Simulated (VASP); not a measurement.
# Zr (Zirconium): energy above the lowest point against volume scale, fitted and tested on a withheld row

System: Zr (Zirconium), 2 Zr in the cell, space group P6_3/mmc. From the study “Zr (Zirconium) with r2SCAN: from relaxation to properties”.

Method: r2SCAN; plane waves and PAW (Zr_sv) (VASP 6.6.1). Settings shared by all rows: PAW datasets (Zr_sv), PAW release PBE 64, 9×9×5 k-mesh, ENCUT 400 eV, ISMEAR 1, SIGMA 0.2 eV. The k-sampling is coarse for a metal, so the Fermi level, pressures and the shape of the cell carry errors. All values are for a static lattice at zero temperature.

The table, with one value held back:

| volume scale | energy above the lowest point (meV/atom) |
| --- | --- |
| 0.94 | 30.70 |
| 0.96 | 13.92 |
| 0.98 | 3.88 |
| 1 | 0.00 |
| 1.02 | 1.89 |
| 1.04 | ? |
| 1.06 | 21.00 |

Q: Choose a law, fit it, and give the withheld energy above the lowest point (volume scale = 1.04).

**Law.** Energy against volume follows the Birch–Murnaghan form, which is a polynomial in the Eulerian strain: third order, a cubic in t = (V/1)^(−2/3) − 1. In symbols, E = c0 + c1 t + c2 t² + c3 t³, with energy above the lowest point in meV/atom.

**Fit.** Least squares on 6 rows gives c0 = 0.017291, c1 = 68.7781, c2 = 15978.6 and c3 = -7381.06.

| volume scale | t | computed | fit | computed − fit |
| --- | --- | --- | --- | --- |
| 0.94 | 0.042113 | 30.70 | 30.700 | 0.000 |
| 0.96 | 0.027588 | 13.92 | 13.921 | -0.001 |
| 0.98 | 0.01356 | 3.88 | 3.869 | 0.011 |
| 1 | 0 | 0.00 | 0.017 | -0.017 |
| 1.02 | -0.013115 | 1.89 | 1.880 | 0.010 |
| 1.06 | -0.038101 | 21.00 | 21.001 | -0.001 |

The slope vanishes at t = -0.002149, so the minimum lies at V = 1 × (1 + t)^(−3/2) = 1.003.

Shape and fractional positions are held, so this modulus can lie above that of a cell free to relax.

**Prediction.** At volume scale = 1.04, t = -0.025808, so the law predicts 9.012 meV/atom. The computed value is 9.00 meV/atom, 0.012 below the prediction. The row lies between fitted rows, so this is an interpolation. The miss is 1.3 times the rms residual of the fit, 0.009.

Measured cost of this study's runs, whether or not they are used above (VASP, SCF, r2SCAN, Zr, 2 atoms, k-mesh 9×9×5, cutoff 400 eV): 7 runs, 69 to 83 s each, on 2 MPI ranks of AMD EPYC 7R43 (Zen 3), shared host.

[Hosts, paths, dates, database ids (printed as entryN), source tags and the programs' standing remarks are cut or masked in the printed files.]

[A measured line is paired with the nearest computed mode of its activity, which favours agreement.]

[In band tables of VASP the shares of atoms and orbitals are scaled to a sum of 1 inside the atoms' spheres.]
